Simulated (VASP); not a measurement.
Write the native input for VASP 6.6.1 that does the following.

* Task: single point
* Functional: PBE
* Dispersion: D3(BJ)
* Potentials or basis: VASP PAW PBE potentials, release 64 (K_sv, Ti_sv, F)
* Cutoff: 520 eV
* k mesh: 1 × 1 × 1
* Occupations: fermi-dirac, width 0.05 eV
* Spin: no spin polarisation
* Dipole correction: no
* Further INCAR settings: LREAL = Auto; ALGO = Normal; EDIFF = 1e-06; NBANDS = 112

The structure of K4Ti4F15 (a cell with a defect) lies in POSCAR:

```
K4Ti4F15
1.0
    6.4611080000     -4.2362550000      0.0000000000
    6.4611080000      4.2362550000      0.0000000000
   -2.4976160000      0.0000000000      7.7705540000
K Ti F
4 4 15
Direct
    0.7647941078      0.6825280497      0.3834475637
    0.3420223216      0.2966992710      0.1856366998
    0.6402905526      0.6313203655      0.8438909246
    0.2888482527      0.3260509235      0.6676486644
    0.1351488508      0.8135310539     -0.0304997559
    0.8530427661      0.1473250980      0.0145678159
    0.1566048338      0.8407940528      0.4868250063
    0.8496030031      0.1865173296      0.5233732370
    0.2248796957      0.5660772864      0.4386817208
    0.5949684378      0.1950633329      0.4852549767
    0.1976600945      0.8329617937      0.2525045190
    0.7964565549      0.2372126000      0.2616287076
    0.3326665881      0.9134625978     -0.0040537650
    0.9640536300      0.3358100516      0.0749753492
    0.8796045469      0.9053584262      0.3571560020
    0.1119035675      0.1183007273      0.4633517765
    0.0877508294      0.5858794831      0.9495848044
    0.5580509902      0.2274995952      0.9431502567
    0.1091416839      0.8115073347      0.7153672698
    0.8367694122      0.1902313733      0.7688383608
    0.4097936485      0.8207698527      0.5735884468
    0.9065057868      0.4165683303      0.6367370975
    0.8281671534      0.9018643223      0.8827298543
```

The input as run:

INCAR

```
SYSTEM = K4Ti4F15
PREC = Accurate
ENCUT = 520
EDIFF = 1E-6
ISMEAR = -1
SIGMA = 0.05
LREAL = Auto
LASPH = .True.
NELM = 100
ALGO = Normal
ISIF = 2
LWAVE = .False.
LCHARG = .False.
GGA = PE
IVDW = 12
NBANDS = 112
```

KPOINTS

```
regular mesh
0
Gamma
  1 1 1
  0 0 0
```

Potentials or basis: VASP PAW PBE potentials, release 64 (K_sv, Ti_sv, F).

Launch:

```bash
$ cat potpaw_PBE.64/K_sv/POTCAR potpaw_PBE.64/Ti_sv/POTCAR potpaw_PBE.64/F/POTCAR > POTCAR
$ mpirun -np 1 vasp_gam > vasp.out
```

It gave:

- Pressure: -2.6 GPa
- Largest force: 1.558 eV/Å
- Band gap on the k mesh: none (metal or under the smearing width)
- Dispersion energy per atom: -0.118 eV

Caveat: an odd number of electrons without spin polarisation forces a metal; a magnetic or distorted state may lie lower; semilocal functionals often make such compounds metallic where correlation or magnetic order opens a gap, which also shifts bond lengths.

Run time: 80 s on 1 thread of Intel(R) Xeon(R) 6975P-C (Granite Rapids) (shared host), peak memory 0.47 GiB.
